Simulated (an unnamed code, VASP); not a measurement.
# TiS2 in two plane-wave programs

Wanted: the spread between two codes on one cell, functional and k mesh. The two relaxations start from unlike cells of this crystal (the structure described is the unnamed code's start), so only their ends are compared.

Main program and level: unnamed code; plane waves, with VASP 6.6.1 beside it; PBE.

## (1) Set-up

It takes space group P-3m1 (No. 164, trigonal). The conventional cell has a = 3.351 Å, b = 3.351 Å, c = 5.637 Å, α = 90.00°, β = 90.00°, γ = 120.00°. Nearest to Ti lie 6 S at 2.40 Å. Nearest to S lie 3 Ti at 2.40 Å. Farther neighbours and most contacts between anions are not listed.

## (2) the unnamed code: relaxation of cell and atoms, PBE

The unnamed code runs on its PAW soft_1 files.

The relaxed volume is the usual yardstick between codes: in a stiff, nearly cubic crystal its relative difference is about their pressure difference at one cell divided by the bulk modulus.

Input file input.yaml:

```yaml
crystal:
  lattice:
    - [3.3514608295, 0.0, 0.0]
    - [-1.6757304148, 2.9024502181, 0.0]
    - [0.0, 0.0, 5.6374626744]
  atoms:
    - { symbol: Ti, position: [0.0, 0.0, 0.0] }
    - { symbol: S, position: [0.3333333333, 0.6666666667, 0.2526196678] }
    - { symbol: S, position: [0.6666666667, 0.3333333333, 0.7473803322] }
kpoints:
  mp_grid: { grid: [15, 15, 8] }
hamiltonian:
  xc: pbe
  pseudopotentials: { kind: paw, paw: { folder: soft_1 } }
scf:
  occupations: { method: methfessel_paxton, width: 0.2 }
output:
  forces: true
  stress: true
  eigenvalues: true
relax:
  adjacent_minimum: "off"
  f_tol: 0.001
  max_steps: 60
  cell: { stress_tol: 0.01 }
```

The run is started by

```console
> dft run input.yaml --threads 4 --pin off --max-ram 16384MiB --backend cpu --events-out ev --progress --plain --runs-dir out
```

Numbers of over 12 decimals in the logs are rounded to 6 here.

Output:

```text
Engine: dft, aarch64-unknown-linux-gnu
Pseudopotentials: kind: paw
Pseudopotential: Ti, paw, valence charge 12, recommended cutoff 420 eV (normal), soft_1/Ti.paw
Pseudopotential: S, paw, valence charge 6, recommended cutoff 420 eV (normal), soft_1/S.paw
Functional definition: PBE
  parameter kappa = 0.804
  parameter beta = 0.066725
  exchange = pbe_x(kappa = kappa, mu = beta*pi^2/3)
  correlation = pbe_c(beta = beta)
Crystal: 3 atoms, lattice volume = 54.838 Å³
Basis set: ecut = 420 eV, 1099 PW (Γ), exchange–correlation on 48×48×80 points (8 copies of the dense FFT grid, shifted against one another)
Bands: 16, of which v1, the nominal top of the filled ones, is band 12 counted from 1 (11 counted from 0)
Symmetry: 12 space group operations
Space group: P-3m1 (ITA 164), of the structure as read, at distance tolerance 3.8e-5 Å
k-points: 192 of 1800
Non-local potential: Ti, projectors of the file, l = 0: 3, l = 1: 2, l = 2: 3, l = 3: 1
Non-local potential: S, projectors of the file, l = 0: 2, l = 1: 2, l = 2: 1
PAW form: soft (Blöchl's): semilocal exchange-correlation on the pseudo side does not see the compensation charge
PAW one-centre angular grid: Ti, 590 points (default); XC on 64 Gauss nodes
PAW one-centre angular grid: S, 110 points (default); XC on 64 Gauss nodes
Initial density: superposition of atomic densities (chi_scale 0.1, normalization cell, long waves kept (reshape's long-wave potential 0.06 eV rms))
Initial wavefunctions: pseudopotential atomic-orbital guess
Functional: x = pbe(κ = 0.804, μ = 0.219515), c = pbe(β = 0.066725)
SCF iter   1: F=—  HF=-4309.420313 eV  |F-HF|=—  |Δ(HF+E_count)|=         —  Δρ=9.13e-2  dr2=1.44e1  ethr=3.10e-3  ⟨swp⟩=5.6  Hψ=16739  notcnv=0
preconditioner: auto → Kerker (q_TF=auto, 2.377 Å⁻¹)  [metal: Δε(μ)=0.001 eV  Ē_g=6.554 eV  σ=0.200 eV  W_gap=0.01  n_scr=10 (ndim 8)  ℏωp=20.1 eV  f_vac=0.000  D(μ)=1.38/eV (n_scr^D=2)]
SCF iter   2: F=—  HF=-4308.302988 eV  |F-HF|=—  |Δ(HF+E_count)|=    1.12e0  S|Δr|=    0.00e0  Δρ=4.74e-2  dr2=4.80e0  ethr=3.10e-3  ⟨swp⟩=2.7  Hψ=5530  notcnv=0
SCF iter   3: F=—  HF=-4307.650588 eV  |F-HF|=—  |Δ(HF+E_count)|=   6.52e-1  S|Δr|=    0.00e0  Δρ=1.01e-2  dr2=1.91e-1  ethr=3.10e-3  ⟨swp⟩=3.0  Hψ=5318  notcnv=0
SCF iter   4: F=—  HF=-4307.625975 eV  |F-HF|=—  |Δ(HF+E_count)|=   2.46e-2  S|Δr|=    0.00e0  Δρ=3.95e-3  dr2=1.47e-2  ethr=7.95e-4  ⟨swp⟩=1.3  Hψ=4562  notcnv=0
SCF iter   5: F=—  HF=-4307.627815 eV  |F-HF|=—  |Δ(HF+E_count)|=   1.84e-3  S|Δr|=    0.00e0  Δρ=1.66e-3  dr2=2.23e-3  ethr=6.13e-5  ⟨swp⟩=2.0  Hψ=4265  notcnv=0
SCF iter   6: F=—  HF=-4307.628477 eV  |F-HF|=—  |Δ(HF+E_count)|=   6.62e-4  S|Δr|=    0.00e0  Δρ=4.98e-4  dr2=1.83e-4  ethr=9.29e-6  ⟨swp⟩=2.0  Hψ=4194  notcnv=0
SCF iter   7: F=—  HF=-4307.628523 eV  |F-HF|=—  |Δ(HF+E_count)|=   4.65e-5  S|Δr|=    0.00e0  Δρ=1.03e-4  dr2=8.72e-6  ethr=7.64e-7  ⟨swp⟩=2.3  Hψ=4780  notcnv=0
SCF iter   8: F=—  HF=-4307.628534 eV  |F-HF|=—  |Δ(HF+E_count)|=   1.07e-5  S|Δr|=    0.00e0  Δρ=2.20e-5  dr2=3.32e-7  ethr=3.63e-8  ⟨swp⟩=2.2  Hψ=4501  notcnv=0
SCF iter   9: F=-4307.628534 eV  HF=-4307.628534 eV  |F-HF|=3.82e-8  |Δ(HF+E_count)|=   3.93e-7  S|Δr|=    0.00e0  Δρ=9.16e-6  dr2=6.74e-8  ethr=4.17e-10  ⟨swp⟩=7.3  Hψ=15527  notcnv=0
SCF 1 converged in 9 iterations: F = -4307.628534 eV  dr2 = 6.74e-8
  greatest PAW one-centre occupation: 0.999 electrons in one spin orbital (limit 2), on the Ti atom at site 0 (counted from 0), in its partial waves of l = 0
relax step   1: F+E_penalty+E_count = -4307.62853419 eV  Δ(F+E_penalty+E_count) = +0.000e0 eV  max|allowed force component| = 1.408e-1 eV/Å  Δτ_max = 0.0000 Å  P = +4.304 GPa  Ω = 54.838 Å³  (9 SCF iters, dr2 threshold 1.00e-7 eV, accepted)
[...]
relax step  12: F+E_penalty+E_count = -4307.70059715 eV  Δ(F+E_penalty+E_count) = +5.495e-5 eV  max|allowed force component| = 1.832e-3 eV/Å  Δτ_max = 0.0077 Å  P = +0.003 GPa  Ω = 66.562 Å³  energy of the carried Pulay correction = -4.364e-4 eV  (9 SCF iters, dr2 threshold 3.98e-10 eV, accepted)
[...]
relax step  13: F+E_penalty+E_count = -4307.70059715 eV  Δ(F+E_penalty+E_count) = -4.012e-9 eV  max|allowed force component| = 3.731e-4 eV/Å  Δτ_max = 0.0000 Å  P = +0.002 GPa  Ω = 66.564 Å³  energy of the carried Pulay correction = -4.368e-4 eV  (5 SCF iters, dr2 threshold 4.13e-10 eV, accepted)
[...]
relax step  14: F+E_penalty+E_count = -4307.70100273 eV  Δ(F+E_penalty+E_count) = -4.056e-4 eV  max|allowed force component| = 6.007e-4 eV/Å  Δτ_max = 0.0000 Å  P = -0.005 GPa  Ω = 66.564 Å³  stress off target by 5.92e-3 GPa  SCF on the basis re-selected at this cell (its energy is not comparable with the rows above)  (8 SCF iters)
basis re-selected at this cell: Δ(F+E_penalty+E_count) = -4.056e-4 eV, ΔP = -0.006 GPa vs the last step (what re-selecting the basis moved, of the pressure what is left beyond the Pulay correction that the steps carried, after the strain that the cell walked since its last selection, with what the two solves' SCF thresholds leave and, on support functions, any second-order correction that the steps lacked; it is no m [...]
SCF converged after 8 iterations
Stability not checked: this state was not tested for a lower state beside it, because cold or Methfessel-Paxton smearing, or corrected tetrahedra, fill the levels in a way that the test cannot read (fill_not_monotonic; see scf.lower_state_search)
Free energy (F): -4307.701003 eV
Harris-Foulkes:  -4307.701003 eV  (|F-HF|=0.00e0)
Internal energy: -4307.703906 eV  (E = F + TS)
E sigma→0 (E₀):  -4307.701729 eV
Entropy (-TS):   0.002904 eV (0.968 meV/atom)
Fermi energy:    5.916432 eV
Step filling:    the computed levels leave a gap of 0.0017 eV = 0.0 smearing widths at the electron count; against every level under it full and every level over it empty, smearing changes F+E_penalty+E_count by +0.517 meV and its σ→0 estimate by -0.209 meV
--- Per-component energies (eV) ---
  E_band       = -260.202072
  E_kinetic    = 489.309690
  E_local      = -2121.212112  (includes V_loc(G=0)·N_el)
  E_nonlocal   = 127.731233
  E_hartree    = 872.600760
  E_xc         = -294.001916
  E_vxc        = -310.837222  (∫ρ·V_xc dr)
  E_paw        = -2257.618473  (= ΣΔE_a)
  E_vpaw       = -190.395075  (= ΣTr[D̂ρ^β])
  E_aug_tail   = -0.000075  (compensation charges beyond the density's cutoff)
  E_ewald      = -1124.513013
  E_smearing   = 0.002904  (= −TS)
  E_closure    = -0.000000  (closes the sum)
  Σ components = -4307.701003   (vs F -4307.701003, Δ=0.00e0)
--- Forces (eV/Å), atoms counted from 1 ---
  atom   1  Ti    -0.00000000    -0.00000000     0.00000000
  atom   2  S     -0.00000000     0.00000000    -0.00060068
  atom   3  S      0.00000000    -0.00000000     0.00060068
  max |Σ_I F_I| component: 9.25e-18 eV/Å
--- Stress (GPa, compression-positive) ---
       -0.003869       0.000000      -0.000000
        0.000000      -0.003869       0.000000
       -0.000000       0.000000      -0.005919
  P = ⅓ Tr σ = -0.0046 GPa (-0.046 kbar)
--- Band table (eV; the first three rows and the last of 192) ---
  k-point 0: bands = [... 8 lower, 3.1322, 5.0419, 5.9267, 5.9267, 6.3499, 6.3499, 6.8416, 9.4886]
  k-point 1: bands = [... 8 lower, 3.1329, 4.8837, 5.9232, 5.9232, 6.3495, 6.3495, 6.9151, 9.4957]
  k-point 2: bands = [... 8 lower, 3.1348, 4.5290, 5.9148, 5.9148, 6.3488, 6.3488, 7.0531, 9.5128]
  k-point 191: bands = [... 8 lower, 1.9332, 3.2030, 3.5640, 3.5640, 7.0218, 7.4497, 7.4497, 9.2392]
--- Relaxed structure (12 steps of the walk, 12 accepted, 2 SCFs on fresh bases) ---
  F+E_penalty+E_count = -4307.70100273 eV   max|allowed force component| = 6.007e-4 eV/Å   (the final SCF, on the basis selected at the relaxed cell)
  cell:  # Å, volume = 66.5639 Å³
    - [3.415449, 2.941859783440393e-11, 0]
    - [-1.707725, 2.957866, 0]
    - [0, 0, 6.588891]
  atoms:
    - { symbol: Ti, position: [0, 0, 0] }
    - { symbol: S, position: [0.333333, 0.666667, 0.215329] }
    - { symbol: S, position: [0.666667, 0.333333, 0.784671] }
```

Run time: 42 s. Hardware: 4 threads of Arm Neoverse V1, shared host; peak memory 0.5 GiB.

Reading the cycles: dr2 is the Hartree energy of the density residual (eV), the measure of convergence; HF is the Harris–Foulkes estimate of the energy, which meets the free energy F at convergence.

## (3) VASP: relaxation of cell and atoms, PBE

Its own start cell and the same functional, mesh and smearing now go to VASP, with its own data sets.

Lines of VASP's logs that name or quote its potential files are left out.

Input file INCAR:

```
SYSTEM = TiS2
PREC = Accurate
ENCUT = 500
EDIFF = 1E-07
NELM = 120
ISMEAR = 1
SIGMA = 0.2
LREAL = .FALSE.
ALGO = Normal
GGA = PE
NBANDS = 18
LASPH = .TRUE.
LORBIT = 11
LWAVE = .FALSE.
LCHARG = .FALSE.
ISIF = 3
IBRION = 2
NSW = 80
EDIFFG = -0.005
GGA_COMPAT = .FALSE.
NELMIN = 4
KPAR = 2
```

Input file POSCAR:

```
TiS2
1.0
    3.4129159592      0.0000000098      0.0000000000
   -1.7064574619      2.9556715318      0.0000000000
    0.0000000000      0.0000000000      6.2678284000
Ti S
1 2
Direct
    0.0000000000      0.0000000000      0.0000000000
    0.3333333333      0.6666666667      0.2265224742
    0.6666666667      0.3333333333      0.7734775258
```

Input file KPOINTS:

```
Automatic mesh
0
Gamma
15 15 8
0 0 0
```

Potentials, in the order of the species: Ti_sv and S (PBE family, release 64).

The run is started by

```console
> mpirun -np 2 vasp_std
```

Output:

```text
[banner, memory and clock lines left out]
running    2 mpi-ranks, on    1 nodes
 distrk:  each k-point on    1 cores,    2 groups
 distr:  one band on    1 cores,    1 groups

 POSCAR found type information on POSCAR TiS
 POSCAR found :  2 types and       3 ions
 LDA part: xc-table for (Slater+PW92), standard interpolation
 POSCAR, INCAR and KPOINTS ok, starting setup
 FFT: planning ... GRIDC
 FFT: planning ... GRID_SOFT
 FFT: planning ... GRID
 WAVECAR not read
 entering main loop
       N       E                     dE             d eps       ncg     rms          rms(c)
DAV:   1     0.207028060260E+03    0.20703E+03   -0.11421E+04  6912   0.128E+03
DAV:   2    -0.207923726313E+01   -0.20911E+03   -0.20348E+03  7454   0.337E+02
DAV:   3    -0.230376873418E+02   -0.20958E+02   -0.20482E+02 10092   0.102E+02
DAV:   4    -0.238150385582E+02   -0.77735E+00   -0.77609E+00  9224   0.188E+01
DAV:   5    -0.238443481498E+02   -0.29310E-01   -0.29302E-01 10342   0.328E+00    0.144E+01
DAV:   6    -0.210016644856E+02    0.28427E+01   -0.29939E+01  8428   0.468E+01    0.110E+01
DAV:   7    -0.202545757828E+02    0.74709E+00   -0.16361E+01  8148   0.305E+01    0.603E+00
DAV:   8    -0.200381058237E+02    0.21647E+00   -0.33349E+00  7508   0.152E+01    0.292E+00
DAV:   9    -0.199645215946E+02    0.73584E-01   -0.45346E-01  7872   0.537E+00    0.778E-01
DAV:  10    -0.199626254697E+02    0.18961E-02   -0.32497E-02  8542   0.147E+00    0.435E-01
DAV:  11    -0.199662592549E+02   -0.36338E-02   -0.22898E-02  9600   0.114E+00    0.491E-01
DAV:  12    -0.199627642736E+02    0.34950E-02   -0.15767E-02  9264   0.930E-01    0.984E-02
DAV:  13    -0.199629237601E+02   -0.15949E-03   -0.45023E-04  7668   0.169E-01    0.878E-02
DAV:  14    -0.199628035499E+02    0.12021E-03   -0.52226E-04 10310   0.170E-01    0.196E-02
DAV:  15    -0.199628050832E+02   -0.15332E-05   -0.16808E-05  7606   0.289E-02    0.166E-02
DAV:  16    -0.199628047559E+02    0.32729E-06   -0.54176E-06  7840   0.135E-02    0.465E-03
DAV:  17    -0.199628047046E+02    0.51286E-07   -0.85790E-07  9708   0.498E-03
   1 F= -.19962805E+02 E0= -.19963741E+02  d E =-.199628E+02
[... from here on, the cycles between the ionic steps are left out ...]
   2 F= -.19962830E+02 E0= -.19963769E+02  d E =-.257309E-04
   3 F= -.19962830E+02 E0= -.19963769E+02  d E =-.257895E-04
   6 F= -.19963003E+02 E0= -.19963940E+02  d E =-.172518E-03
   7 F= -.19963148E+02 E0= -.19964084E+02  d E =-.318002E-03
   8 F= -.19963222E+02 E0= -.19964156E+02  d E =-.391914E-03
   9 F= -.19963273E+02 E0= -.19964206E+02  d E =-.502050E-04
  10 F= -.19963376E+02 E0= -.19964311E+02  d E =-.153973E-03
  11 F= -.19963408E+02 E0= -.19964344E+02  d E =-.185782E-03
  12 F= -.19963426E+02 E0= -.19964361E+02  d E =-.203281E-03
  13 F= -.19963492E+02 E0= -.19964431E+02  d E =-.662753E-04
 trial-energy change:   -0.000066  1 .order   -0.000067   -0.000078   -0.000056
 step:   1.2506(harm=  1.2506)  dis= 0.00608  next Energy=   -19.963561 (dE=-0.136E-03)
 bond charge predicted
       N       E                     dE             d eps       ncg     rms          rms(c)
DAV:   1    -0.199686196189E+02   -0.51276E-02   -0.14316E-01  9362   0.380E+00    0.637E-01
DAV:   2    -0.199683108860E+02    0.30873E-03   -0.80030E-02  7686   0.245E+00    0.486E-01
DAV:   3    -0.199637326247E+02    0.45783E-02   -0.27924E-02  8280   0.125E+00    0.128E-01
DAV:   4    -0.199634810440E+02    0.25158E-03   -0.21428E-03  7618   0.375E-01    0.614E-02
DAV:   5    -0.199635152115E+02   -0.34168E-04   -0.14719E-04  8912   0.834E-02    0.368E-02
DAV:   6    -0.199635352932E+02   -0.20082E-04   -0.42374E-05 11660   0.292E-02    0.224E-02
DAV:   7    -0.199635456129E+02   -0.10320E-04   -0.22927E-05  9528   0.302E-02    0.945E-03
DAV:   8    -0.199635458879E+02   -0.27495E-06   -0.74983E-06  9162   0.139E-02    0.429E-03
DAV:   9    -0.199635456998E+02    0.18806E-06   -0.83192E-07  7550   0.732E-03    0.131E-03
DAV:  10    -0.199635457858E+02   -0.86000E-07   -0.38187E-08  4380   0.178E-03
  14 F= -.19963546E+02 E0= -.19964496E+02  d E =-.120096E-03
 curvature:  -4.48 expect dE=-0.322E-04 dE for cont linesearch -0.144E-05
 trial: gam= 0.00000 g(F)=  0.241E-06 g(S)=  0.695E-05 ort =-0.223E-04 (trialstep = 0.539E+00)
 search vector abs. value=  0.720E-05
 reached required accuracy - stopping structural energy minimisation
```

Parts of OUTCAR (step 3):

```text
ion  position               nearest neighbor table
   1  0.000  0.000  0.000-   2 2.43   3 2.43   3 2.43   2 2.43   3 2.43   2 2.43
   2  0.333  0.667  0.227-   1 2.43   1 2.43   1 2.43
   3  0.667  0.333  0.773-   1 2.43   1 2.43   1 2.43

  LATTYP: Found a hexagonal cell.
 ALAT       =     3.4129159592
 C/A-ratio  =     1.8365024146

 Subroutine GETGRP returns: Found 12 space group operations
 (whereof 12 operations were pure point group operations)

The static configuration has the point symmetry D_3d.

 Found    192 irreducible k-points:

   k-points           NKPTS =    192   k-points in BZ     NKDIM =    192   number of bands    NBANDS=     18

   dimension x,y,z NGX =    28 NGY =   28 NGZ =   48
   dimension x,y,z NGXF=    56 NGYF=   56 NGZF=   96

   ENCUT  =  500.0 eV  36.75 Ry    6.06 a.u.   6.22  6.22 11.43*2*pi/ulx,y,z

   NELECT =      24.0000    total number of electrons

 k-points in reciprocal lattice and weights: Automatic mesh
   0.00000000  0.00000000  0.00000000       0.001
   0.06666667 -0.00000000  0.00000000       0.003
   0.13333333  0.00000000  0.00000000       0.003
   0.20000000  0.00000000  0.00000000       0.003
   0.26666667  0.00000000  0.00000000       0.003
   0.33333333 -0.00000000  0.00000000       0.003
   0.40000000 -0.00000000  0.00000000       0.003
   0.46666667 -0.00000000  0.00000000       0.003
   0.06666667  0.06666667  0.00000000       0.003
[...]
0.33333333  0.26666667  0.50000000       0.007
   0.33333333  0.33333333  0.50000000       0.001

 average (electrostatic) potential at core
       1 -77.6971       2 -86.9780       3 -86.9780

 E-fermi :   4.1458

 k-point     1 :       0.0000    0.0000    0.0000
  band No.  band energies     occupation
    ...
      8       1.3789      2.00000
      9       1.3789      2.00000
     10       3.3832      2.00000
     11       4.1706      0.79166
     12       4.1706      0.79166
     13       4.5900     -0.00734
     14       4.5900     -0.00734
     15       5.0587     -0.00000
     16       7.7099     -0.00000
     17       7.7099     -0.00000
    ...

 k-point     2 :       0.0667   -0.0000    0.0000
  band No.  band energies     occupation
    ...
      8       1.2455      2.00000
      9       1.3978      2.00000
     10       3.4663      2.00002
     11       3.6708      2.00398
     12       3.8750      2.06662
     13       4.7354     -0.00025
     14       4.8737     -0.00000
     15       5.1651     -0.00000
     16       7.5362     -0.00000
     17       7.6694     -0.00000
    ...

 k-point     3 :       0.1333    0.0000    0.0000
  band No.  band energies     occupation
    ...
      8       0.9416      2.00000
      9       1.4470      2.00000
     10       2.8177      2.00000
     11       3.4707      2.00002
     12       3.5792      2.00046
     13       4.7246     -0.00033
     14       5.2341     -0.00000
     15       5.3939     -0.00000
     16       7.2458     -0.00000
     17       7.5852     -0.00000
    ...

  Total       -0.0146986     -0.0146986     -0.0006006     -0.0000000      0.0000000     -0.0000000
  in kB       -0.3632961     -0.3632960     -0.0148454     -0.0000001      0.0000000     -0.0000000
  external PRESSURE =      -0.2471458 kB  Pullay stress =       0.0000000 kB

  energy-cutoff  :      500.00
  volume of cell :       64.82
      direct lattice vectors                 reciprocal lattice vectors
     3.414045211  0.000000010 -0.000000000     0.292907661  0.169110288  0.000000000
    -1.707022088  2.956649492  0.000000000    -0.000000001  0.338220679  0.000000000
    -0.000000000 -0.000000000  6.421803175     0.000000000 -0.000000000  0.155719503

 POSITION                                       TOTAL-FORCE (eV/Angst)
 -----------------------------------------------------------------------------------
     -0.00000      0.00000      0.00000        -0.000000     -0.000000      0.000000
      0.00000      1.97110      1.41966         0.000000      0.000000     -0.001580
      1.70702      0.98555      5.00214        -0.000000     -0.000000      0.001580
 -----------------------------------------------------------------------------------
    total drift:                                0.000000     -0.000000     -0.000000

  FREE ENERGIE OF THE ION-ELECTRON SYSTEM (eV)
  ---------------------------------------------------
  free  energy   TOTEN  =       -19.9635457858 eV

  energy  without entropy=      -19.9663969025  energy(sigma->0) =      -19.96449616

 reached required accuracy - stopping structural energy minimisation

 total charge
# of ion       s       p       d       tot
------------------------------------------
    1        2.189   6.191   1.786  10.166
    2        1.355   2.376   0.000   3.731
    3        1.355   2.376   0.000   3.731
--------------------------------------------------
tot          4.898  10.944   1.786  17.628

[... 3 further parts left out ...]
```

CONTCAR:

```
TiS2
   1.00000000000000
     3.4140452110841544    0.0000000099970043   -0.0000000000000001
    -1.7070220875029798    2.9566494921475561    0.0000000000000001
    -0.0000000000000001   -0.0000000000000001    6.4218031754429425
  Ti              S
     1     2
Direct
     0.0000000000000000    0.0000000000000000    0.0000000000000000
     0.3333333332999970    0.6666666667000030    0.2210694409340633
     0.6666666667000030    0.3333333332999970    0.7789305590659369
```

This run has no spin polarisation, so a moment on Ti, if there is one, isn't seen. The run keeps the 12 symmetry operations of its start, so it cannot find a distortion of lower symmetry.

## (4) Side by side

Known differences besides the potentials themselves: the cutoff is 420 eV in the unnamed code and 500 eV in VASP; the unnamed code adds a Pulay correction to the stress that steers its cell, VASP none. Total energies have different zeros and are not compared.

Both answers:

```
                                         quantity  unnamed  VASP  difference
                                      volume (Å³)   66.56  64.82     +2.69 %
edge a after relaxation, in the typed setting (Å)   3.415  3.414     +0.04 %
edge c after relaxation, in the typed setting (Å)   6.589  6.422     +2.60 %
```

## (5) What came out

```json
{
  "difference in volume (relaxation of cell and atoms, PBE)": "2.7 %"
}
```

What this shows: The difference in volume is 2.7 % (relaxation of cell and atoms, PBE), beyond the 1.2 % picked in this series as the mark of a large difference, as far as the stopping tolerances let one tell. What causes the difference of the relaxation of cell and atoms, PBE pair stays open here. Such differences can come from data sets, numerical settings and the points named under the comparisons, not from the functional's error against experiment.

[Lines on the potential files, build, host, timing and source positions are cut from VASP's logs without a mark.]

[Logs are printed without paths, hosts, clocks, repeated set-up lines and the standing remarks that a program may print on its own settings, such as how far it seeks lower states.]

[Hosts, paths, dates, database ids (printed as entryN), source tags and the programs' standing remarks are cut or masked in the printed files.]

[VASP runs that did not converge can be left out without a line of their own.]
